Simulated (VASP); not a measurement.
B2W, 3 atoms in the cell. The structure is hexagonal, space group P6/mmm (No. 191). The conventional cell has a = 3.020 Å, b = 3.020 Å, c = 3.050 Å, α = 90.00°, β = 90.00°, γ = 120.00°. W (site symmetry 6/mmm) is surrounded by 12 B at 2.32 Å. B (site symmetry -6m2) is surrounded by 3 B at 1.74 Å. 

```yaml
Program: VASP 6.6.1
Task: single point
Functional: PBE
Potentials_or_basis: VASP PAW PBE potentials, release 64 (W_sv, B)
Cutoff: 520 eV
k_mesh: 10 × 10 × 9
Occupations: gaussian, width 0.05 eV
Spin: no spin polarisation
Further_INCAR_settings: ALGO = Normal; EDIFF = 1.00e-07; NBANDS = 17
```

Potentials or basis: VASP PAW PBE potentials, release 64 (W_sv, B).

The run is started by

```bash
$ python run.py
```

Hardware: 1 thread of Intel(R) Xeon(R) Platinum 8488C (Sapphire Rapids), with other jobs on the host.

How long does it take, and how much memory?

Wall time 13 s on 1 thread of Intel(R) Xeon(R) Platinum 8488C (Sapphire Rapids), with other jobs on the host, peak memory 0.15 GiB. Counts: scf iterations 12, k points 70.
